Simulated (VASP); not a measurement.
# Na2Te (Fm-3m) in VASP: further runs

The runs below take Na2Te through single point, relaxation of the atoms, with r2SCAN+D3(BJ).

Program: VASP 6.6.1. These are calculated values, not measurements. Logs are shortened: lines on timing, memory, paths and dates and some standing lists are left out, and cuts for length are marked.

## (1) The structure

The structure is cubic, space group Fm-3m (No. 225). The conventional cell has a = 7.314 Å, b = 7.314 Å, c = 7.314 Å, α = 90.00°, β = 90.00°, γ = 90.00°. Around Na (site symmetry -43m) lie 4 Te at 3.17 Å. Te (site symmetry m-3m) is surrounded by 8 Na at 3.17 Å.

## (2) Single point, r2SCAN+D3(BJ)

The input, POSCAR:

```
Na2Te
1.0
    0.0000000000      3.6570000000      3.6570000000
    3.6570000000      0.0000000000      3.6570000000
    3.6570000000      3.6570000000      0.0000000000
Na Te
2 1
Direct
    0.2500000000      0.2500000000      0.2500000000
    0.7500000000      0.7500000000      0.7500000000
    0.0000000000      0.0000000000      0.0000000000
```

The input, INCAR.step1:

```
PREC = Accurate ; ENCUT = 520
ISMEAR = 0 ; SIGMA = 0.01
LREAL = False ; LASPH = True
NELM = 60 ; NBANDS = 17
GGA = PE ; ALGO = Normal
EDIFF = 1E-4 ; LWAVE = True
LCHARG = False
```

The input, INCAR.step2:

```
PREC = Accurate ; ENCUT = 520
EDIFF = 1E-6 ; ISMEAR = 0
SIGMA = 0.01 ; LREAL = False
LASPH = True ; NELM = 60
ALGO = Normal ; ISIF = 2
LWAVE = False ; LCHARG = False
METAGGA = R2SCAN ; LMIXTAU = True
IVDW = 12 ; VDW_S6 = 1.0
VDW_S8 = 0.78981345 ; VDW_A1 = 0.49484001
VDW_A2 = 5.73083694 ; NBANDS = 17
ISTART = 1
```

The input, KPOINTS:

```
Automatic mesh
0
Gamma
  4 4 4
```

Potentials or basis: VASP PAW PBE potentials, release 64 (Na_pv, Te).

The run is started by

```console
> cat potpaw_PBE.64/Na_pv/POTCAR potpaw_PBE.64/Te/POTCAR > POTCAR
> cp INCAR.step1 INCAR
> mpirun -np 1 vasp_std > vasp.out
> cp INCAR.step2 INCAR
> mpirun -np 1 vasp_std > vasp.out
```

OUTCAR:

```text
PREC = Accurate
   ENCUT = 520
   EDIFF = 1E-6
   ISMEAR = 0
   LREAL = False
   LASPH = True
   NELM = 60
   ISIF = 2
   METAGGA = R2SCAN
   IVDW = 12
   ISTART = 1
 IVDW          = 12

 ion  position               nearest neighbor table
   1  0.250  0.250  0.250-   3 3.17   3 3.17   3 3.17   3 3.17
   2  0.750  0.750  0.750-   3 3.17   3 3.17   3 3.17   3 3.17
   3  0.000  0.000  0.000-   2 3.17   2 3.17   2 3.17   1 3.17   2 3.17   1 3.17   1 3.17   1 3.17

  LATTYP: Found a face centered cubic cell.
 ALAT       =     7.3140000000

  Lattice vectors:

 A1 = (   0.0000000000,   3.6570000000,   3.6570000000)
 A2 = (   3.6570000000,   0.0000000000,   3.6570000000)
 A3 = (   3.6570000000,   3.6570000000,   0.0000000000)

Analysis of symmetry for initial positions (statically):
=====================================================================
 Subroutine PRICEL returns:
 Original cell was already a primitive cell.

 Routine SETGRP: Setting up the symmetry group for a
 face centered cubic supercell.

 Subroutine GETGRP returns: Found 48 space group operations
 (whereof 48 operations were pure point group operations)
 out of a pool of 48 trial point group operations.

The static configuration has the point symmetry O_h .

Analysis of symmetry for dynamics (positions and initial velocities):
=====================================================================
 Subroutine PRICEL returns:
 Original cell was already a primitive cell.

 Routine SETGRP: Setting up the symmetry group for a
 face centered cubic supercell.

 Subroutine GETGRP returns: Found 48 space group operations
 (whereof 48 operations were pure point group operations)
 out of a pool of 48 trial point group operations.

The dynamic configuration has the point symmetry O_h .

 Subroutine INISYM returns: Found 48 space group operations
 (whereof 48 operations are pure point group operations),
 and found     1 'primitive' translations

----------------------------------------------------------------------------------------

                                     Primitive cell

  volume of cell :      97.8149

  direct lattice vectors                    reciprocal lattice vectors
     0.000000000  3.657000000  3.657000000    -0.136724091  0.136724091  0.136724091
     3.657000000  0.000000000  3.657000000     0.136724091 -0.136724091  0.136724091
     3.657000000  3.657000000  0.000000000     0.136724091  0.136724091 -0.136724091

  length of vectors
     5.171778998  5.171778998  5.171778998     0.236813072  0.236813072  0.236813072

  position of ions in fractional coordinates (direct lattice)
     0.250000000  0.250000000  0.250000000
     0.750000000  0.750000000  0.750000000
     0.000000000  0.000000000  0.000000000

  ion indices of the primitive-cell ions
   primitive index   ion index
                 1           1
                 2           2
                 3           3

----------------------------------------------------------------------------------------

 KPOINTS: Automatic mesh

Automatic generation of k-mesh.
 Grid dimensions read from file:
 generate k-points for:    4    4    4

 Generating k-lattice:

  Cartesian coordinates                     Fractional coordinates (reciprocal lattice)
    -0.034181023  0.034181023  0.034181023     0.250000000  0.000000000  0.000000000
     0.034181023 -0.034181023  0.034181023     0.000000000  0.250000000  0.000000000
     0.034181023  0.034181023 -0.034181023     0.000000000  0.000000000  0.250000000

  Length of vectors
     0.059203268  0.059203268  0.059203268

  Shift w.r.t. Gamma in fractional coordinates (k-lattice)
     0.000000000  0.000000000  0.000000000

 Subroutine IBZKPT returns following result:
 ===========================================

 Found      8 irreducible k-points:

 Following reciprocal coordinates:
            Coordinates               Weight
  0.000000  0.000000  0.000000      1.000000
  0.250000  0.000000  0.000000      8.000000
  0.500000  0.000000  0.000000      4.000000
  0.250000  0.250000  0.000000      6.000000
  0.500000  0.250000  0.000000     24.000000
 -0.250000  0.250000  0.000000     12.000000
  0.500000  0.500000  0.000000      3.000000
 -0.250000  0.500000  0.250000      6.000000
   k-points           NKPTS =      8   k-points in BZ     NKDIM =      8   number of bands    NBANDS=     17
   number of dos      NEDOS =    301   number of ions     NIONS =      3
   total plane-waves  NPLWV =  64000
   dimension x,y,z NGX =    40 NGY =   40 NGZ =   40
   dimension x,y,z NGXF=    80 NGYF=   80 NGZF=   80
   ions per type =               2   1
   NGX,Y,Z   is equivalent  to a cutoff of  12.86, 12.86, 12.86 a.u.
   NGXF,Y,Z  is equivalent  to a cutoff of  25.72, 25.72, 25.72 a.u.
 SYSTEM =  unknown system
   PREC   = accura    normal or accurate (medium, high low for compatibility)
   ISTART =      1    job   : 0-new  1-cont  2-samecut
   ICHARG =      0    charge: 1-file 2-atom 10-const
[... 102 lines left out ...]

 k-point     3 :       0.5000    0.0000    0.0000
  band No.  band energies     occupation
      1     -23.4489      2.00000
      2     -23.4473      2.00000
      3     -23.4471      2.00000
      4     -23.4470      2.00000
      5     -23.4464      2.00000
      6     -23.4462      2.00000
      7      -8.7349      2.00000
      8      -1.3242      2.00000
      9       0.2442      2.00000
     10       0.2443      2.00000
     11       4.5486      0.00000
     12       6.3570      0.00000
     13       6.3571      0.00000
     14       6.8555      0.00000
     15       9.9295      0.00000
     16      10.2675      0.00000
     17      10.2676      0.00000

 k-point     4 :       0.2500    0.2500    0.0000
  band No.  band energies     occupation
      1     -23.4568      2.00000
      2     -23.4566      2.00000
      3     -23.4503      2.00000
      4     -23.4443      2.00000
      5     -23.4369      2.00000
      6     -23.4367      2.00000
      7      -8.8185      2.00000
      8      -0.5855      2.00000
      9       0.1157      2.00000
     10       0.1157      2.00000
     11       4.4223      0.00000
     12       5.7875      0.00000
     13       6.6301      0.00000
     14       7.7067      0.00000
     15       7.7069      0.00000
     16       9.0940      0.00000
     17      11.0439      0.00000

 k-point     5 :       0.5000    0.2500    0.0000
  band No.  band energies     occupation
      1     -23.4581      2.00000
      2     -23.4551      2.00000
      3     -23.4550      2.00000
      4     -23.4391      2.00000
      5     -23.4389      2.00000
      6     -23.4374      2.00000
      7      -8.6979      2.00000
      8      -1.0493      2.00000
      9      -0.3079      2.00000
     10       0.0323      2.00000
     11       4.6635      0.00000
     12       5.9622      0.00000
     13       6.8868      0.00000
     14       7.4535      0.00000
     15       8.9137      0.00000
     16      10.2484      0.00000
     17      11.0410      0.00000

 k-point     6 :      -0.2500    0.2500    0.0000
  band No.  band energies     occupation
      1     -23.4587      2.00000
      2     -23.4490      2.00000
      3     -23.4483      2.00000
      4     -23.4460      2.00000
      5     -23.4453      2.00000
      6     -23.4357      2.00000
      7      -8.7377      2.00000
      8      -0.9229      2.00000
      9      -0.3544      2.00000
     10       0.2367      2.00000
     11       5.4179      0.00000
     12       5.6254      0.00000
     13       6.7119      0.00000
     14       7.0456      0.00000
     15       7.8925      0.00000
     16       9.8537      0.00000
     17      10.9504      0.00000

 k-point     7 :       0.5000    0.5000    0.0000
  band No.  band energies     occupation
      1     -23.4626      2.00000
      2     -23.4585      2.00000
      3     -23.4583      2.00000
      4     -23.4357      2.00000
      5     -23.4355      2.00000
      6     -23.4336      2.00000
      7      -8.6591      2.00000
      8      -1.1690      2.00000
      9      -0.1518      2.00000
     10      -0.1517      2.00000
     11       3.8094      0.00000
     12       5.1805      0.00000
     13       8.9630      0.00000
     14       9.3679      0.00000
     15       9.3679      0.00000
     16      10.8865      0.00000
     17      11.0015      0.00000

 k-point     8 :      -0.2500    0.5000    0.2500
  band No.  band energies     occupation
      1     -23.4613      2.00000
      2     -23.4597      2.00000
      3     -23.4470      2.00000
      4     -23.4470      2.00000
      5     -23.4347      2.00000
      6     -23.4345      2.00000
      7      -8.6578      2.00000
      8      -0.7293      2.00000
      9      -0.7293      2.00000
     10      -0.2721      2.00000
     11       4.8633      0.00000
     12       6.6869      0.00000
     13       6.7668      0.00000
     14       6.7669      0.00000
     15       9.8753      0.00000
     16       9.8753      0.00000
     17      11.0132      0.00000

------------------------ aborting loop because EDIFF is reached ----------------------------------------

 Edisp (eV)   -0.34408

 E8    (eV) :    -0.1304

  FORCE on cell =-STRESS in cart. coord.  units (eV):
  Direction    XX          YY          ZZ          XY          YZ          ZX
  --------------------------------------------------------------------------------------
  -------------------------------------------------------------------------------------
  Total      -0.56493    -0.56493    -0.56493     0.00000     0.00000     0.00000
  in kB      -9.25339    -9.25339    -9.25339     0.00000     0.00000     0.00000
  external pressure =       -9.25 kB  Pullay stress =        0.00 kB

 VOLUME and BASIS-vectors are now :
 -----------------------------------------------------------------------------
  energy-cutoff  :      520.00
  volume of cell :       97.81
      direct lattice vectors                 reciprocal lattice vectors
     0.000000000  3.657000000  3.657000000    -0.136724091  0.136724091  0.136724091
     3.657000000  0.000000000  3.657000000     0.136724091 -0.136724091  0.136724091
     3.657000000  3.657000000  0.000000000     0.136724091  0.136724091 -0.136724091

 POSITION                                       TOTAL-FORCE (eV/Angst)
 -----------------------------------------------------------------------------------
      1.82850      1.82850      1.82850         0.000000     -0.000000     -0.000000
      5.48550      5.48550      5.48550        -0.000000     -0.000000      0.000000
      0.00000      0.00000      0.00000         0.000000      0.000000      0.000000
 -----------------------------------------------------------------------------------
    total drift:                                0.000000     -0.000000      0.000000

  FREE ENERGIE OF THE ION-ELECTRON SYSTEM (eV)
  ---------------------------------------------------
  free  energy   TOTEN  =       -36.2622409569 eV

  energy  without entropy=      -36.2622409569  energy(sigma->0) =      -36.26224096
```

It took 60 s on 1 thread of AMD EPYC 7R13 (Zen 3), shared host; peak memory 0.22 GiB.

What came out:

| Property | Result |
| --- | --- |
| Free energy | -36.2622 eV |
| Pressure | -0.9 GPa |
| Band gap on the k mesh | 2.64 eV, direct |
| Dispersion energy per atom | -0.115 eV |

Levels at points of the mesh, in eV from the valence-band top:
```
           k point  band 7  band 8  band 9  band 10  band 11  band 12  band 13  band 14
(0.00, 0.00, 0.00)   -9.40    0.00    0.00     0.00     2.64     6.28     6.28     6.28
(0.50, 0.00, 0.00)   -9.17   -1.76   -0.19    -0.19     4.12     5.93     5.93     6.42
(0.50, 0.50, 0.00)   -9.09   -1.60   -0.58    -0.58     3.38     4.75     8.53     8.94
```

Caveat: the PAW data sets were made with another functional, which shifts forces and pressure a little; spin-orbit coupling is left out, which moves the levels of the heavy elements.

## (3) Relaxation of the atoms, r2SCAN+D3(BJ)

POSCAR is that of step 2.

The input, INCAR.step1:

```
SYSTEM = Na2Te
PREC = Accurate
ENCUT = 520
ISMEAR = 0
SIGMA = 0.01
LREAL = .False.
LASPH = .True.
NELM = 60
GGA = PE
ALGO = Normal
EDIFF = 1E-4
LWAVE = .True.
LCHARG = .False.
```

The input, INCAR.step2:

```
SYSTEM = Na2Te
PREC = Accurate
ENCUT = 520
EDIFF = 1E-7
ISMEAR = 0
SIGMA = 0.01
LREAL = .False.
LASPH = .True.
NELM = 60
ALGO = Normal
ISIF = 2
LWAVE = .False.
LCHARG = .False.
METAGGA = R2SCAN
LMIXTAU = .True.
IVDW = 12
IBRION = 2
NSW = 80
EDIFFG = -0.01
VDW_S6 = 1.0
VDW_S8 = 0.78981345
VDW_A1 = 0.49484001
VDW_A2 = 5.73083694
ISTART = 1
```

The input, KPOINTS:

```
Automatic mesh
0
Gamma
  4 4 4
  0 0 0
```

Potentials or basis: VASP PAW PBE potentials, release 64 (Na_pv, Te).

The run is started by

```console
> cat potpaw_PBE.64/Na_pv/POTCAR potpaw_PBE.64/Te/POTCAR > POTCAR
> cp INCAR.step1 INCAR
> mpirun -np 1 vasp_std > vasp.out
> cp INCAR.step2 INCAR
> mpirun -np 1 vasp_std > vasp.out
```

Run time: 56 s. Hardware: 1 thread of AMD EPYC 7R13 (Zen 3), shared host; peak memory 0.22 GiB.

It converged, with:

| Quantity | Value |
| --- | --- |
| Free energy | -36.2622 eV |
| Pressure after relaxing | -0.9 GPa |
| Band gap on the k mesh | 2.64 eV, direct |
| Dispersion energy per atom | -0.115 eV |

Final structure:
```
Na Te
1.0
     0.00000    3.65700    3.65700
     3.65700    0.00000    3.65700
     3.65700    3.65700    0.00000
Na Te
2 1
Cartesian
  1.8285 1.8285 1.8285
  5.4855 5.4855 5.4855
  0.0000 0.0000 0.0000
```

Levels at points of the mesh, in eV from the valence-band top:
```csv
k point,band 7,band 8,band 9,band 10,band 11,band 12,band 13,band 14
"(0.00, 0.00, 0.00)",-9.40,0.00,0.00,0.00,2.64,6.28,6.28,6.28
"(0.50, 0.00, 0.00)",-9.17,-1.76,-0.19,-0.19,4.12,5.93,5.93,6.42
"(0.50, 0.50, 0.00)",-9.09,-1.60,-0.58,-0.58,3.38,4.75,8.53,8.94
```

Caveat: the relaxation stopped at its first step, so nothing moved; the PAW data sets were made with another functional, which shifts forces and pressure a little; spin-orbit coupling is left out, which moves the levels of the heavy elements. r2SCAN opens gaps a little over a GGA but as a rule still falls short of measured ones.

## (4) Single point, r2SCAN+D3(BJ)

POSCAR is that of step 3.

The input, INCAR.step1:

```
ALGO     = Normal         # electronic algorithm
EDIFF    = 1E-4           # SCF threshold, eV
ENCUT    = 520            # plane-wave cutoff, eV
GGA      = PE             # functional
ISMEAR   = 0              # smearing method
LASPH    = True           # aspherical terms in the spheres
LCHARG   = False          # write CHGCAR
LREAL    = False          # projectors in reciprocal space
LWAVE    = True           # write WAVECAR
NBANDS   = 17             # bands
NELM     = 80             # most SCF steps
PREC     = Accurate       # precision mode
SIGMA    = 0.01           # smearing width, eV
```

The input, INCAR.step2:

```
ALGO     = Normal         # electronic algorithm
EDIFF    = 1E-6           # SCF threshold, eV
ENCUT    = 520            # plane-wave cutoff, eV
ISIF     = 2              # what is computed and relaxed
ISMEAR   = 0              # smearing method
ISTART   = 1            
IVDW     = 12             # dispersion correction
LASPH    = True           # aspherical terms in the spheres
LCHARG   = True           # write CHGCAR
LELF     = True           # ELF
LMIXTAU  = True         
LREAL    = False          # projectors in reciprocal space
LVHAR    = True         
LWAVE    = False          # write WAVECAR
METAGGA  = R2SCAN         # meta-GGA
NBANDS   = 17             # bands
NELM     = 80             # most SCF steps
PREC     = Accurate       # precision mode
SIGMA    = 0.01           # smearing width, eV
VDW_A1   = 0.49484001   
VDW_A2   = 5.73083694   
VDW_S6   = 1.0          
VDW_S8   = 0.78981345
```

The input, KPOINTS:

```
k-points
0
Gamma
  4 4 4
```

The run is started by

```console
> cat potpaw_PBE.64/Na_pv/POTCAR potpaw_PBE.64/Te/POTCAR > POTCAR
> cp INCAR.step1 INCAR
> mpirun -np 1 vasp_std > vasp.out
> cp INCAR.step2 INCAR
> mpirun -np 1 vasp_std > vasp.out
```

It took 60 s on 1 thread of AMD EPYC 7R13 (Zen 3), shared host; peak memory 0.22 GiB.

Results (log left out):

| Quantity | Value |
| --- | --- |
| Free energy | -36.2622 eV |
| Pressure | -0.9 GPa |
| Band gap on the k mesh | 2.64 eV, direct |
| Dispersion energy per atom | -0.115 eV |

Levels at points of the mesh, in eV from the valence-band top:
| k point | band 7 | band 8 | band 9 | band 10 | band 11 | band 12 | band 13 | band 14 |
| --- | --- | --- | --- | --- | --- | --- | --- | --- |
| (0.00, 0.00, 0.00) | -9.40 | 0.00 | 0.00 | 0.00 | 2.64 | 6.28 | 6.28 | 6.28 |
| (0.50, 0.00, 0.00) | -9.17 | -1.76 | -0.19 | -0.19 | 4.12 | 5.93 | 5.93 | 6.42 |
| (0.50, 0.50, 0.00) | -9.09 | -1.60 | -0.58 | -0.58 | 3.38 | 4.75 | 8.53 | 8.94 |

Caveat: the PAW data sets were made with another functional, which shifts forces and pressure a little; spin-orbit coupling is left out, which moves the levels of the heavy elements. r2SCAN opens gaps a little over a GGA but as a rule still falls short of measured ones.

## (5) Relaxation of the atoms, r2SCAN+D3(BJ)

POSCAR is that of step 4.

The input, INCAR.step1:

```
PREC = Accurate
ENCUT = 520
ISMEAR = 0
SIGMA = 0.01
LREAL = F
LASPH = T
NELM = 100
GGA = PE
ALGO = Normal
EDIFF = 1E-4
LWAVE = T
LCHARG = F
```

The input, INCAR.step2:

```
PREC = Accurate
ENCUT = 520
EDIFF = 1E-7
ISMEAR = 0
SIGMA = 0.01
LREAL = F
LASPH = T
NELM = 100
ALGO = Normal
ISIF = 2
LWAVE = F
LCHARG = F
METAGGA = R2SCAN
LMIXTAU = T
IVDW = 12
VDW_S6 = 1.0
VDW_S8 = 0.78981345
VDW_A1 = 0.49484001
VDW_A2 = 5.73083694
IBRION = 2
NSW = 80
EDIFFG = -0.01
ISTART = 1
```

The input, KPOINTS:

```
regular mesh
0
Gamma
  4 4 4
```

The run is started by

```console
> cat potpaw_PBE.64/Na_pv/POTCAR potpaw_PBE.64/Te/POTCAR > POTCAR
> cp INCAR.step1 INCAR
> mpirun -np 1 vasp_std > vasp.out
> cp INCAR.step2 INCAR
> mpirun -np 1 vasp_std > vasp.out
```

Run time: 56 s. Hardware: 1 thread of AMD EPYC 7R13 (Zen 3), shared host; peak memory 0.22 GiB.

The run converged. Its results:

| Property | Result |
| --- | --- |
| Free energy | -36.2622 eV |
| Pressure after relaxing | -0.9 GPa |
| Band gap on the k mesh | 2.64 eV, direct |
| Dispersion energy per atom | -0.115 eV |

Final structure:
```
Na Te
1.0
     0.00000    3.65700    3.65700
     3.65700    0.00000    3.65700
     3.65700    3.65700    0.00000
Na Te
2 1
Direct
  0.25000 0.25000 0.25000
  0.75000 0.75000 0.75000
  0.00000 0.00000 0.00000
```

Levels at points of the mesh, in eV from the valence-band top:
| k point | band 6 | band 7 | band 8 | band 9 | band 10 | band 11 | band 12 | band 13 | band 14 |
| --- | --- | --- | --- | --- | --- | --- | --- | --- | --- |
| (0.00, 0.00, 0.00) | -23.87 | -9.40 | 0.00 | 0.00 | 0.00 | 2.64 | 6.28 | 6.28 | 6.28 |
| (0.50, 0.00, 0.00) | -23.88 | -9.17 | -1.76 | -0.19 | -0.19 | 4.12 | 5.93 | 5.93 | 6.42 |
| (0.50, 0.50, 0.00) | -23.86 | -9.09 | -1.60 | -0.58 | -0.58 | 3.38 | 4.75 | 8.53 | 8.94 |

Caveat: the relaxation stopped at its first step, so nothing moved; the PAW data sets were made with another functional, which shifts forces and pressure a little; spin-orbit coupling is left out, which moves the levels of the heavy elements.
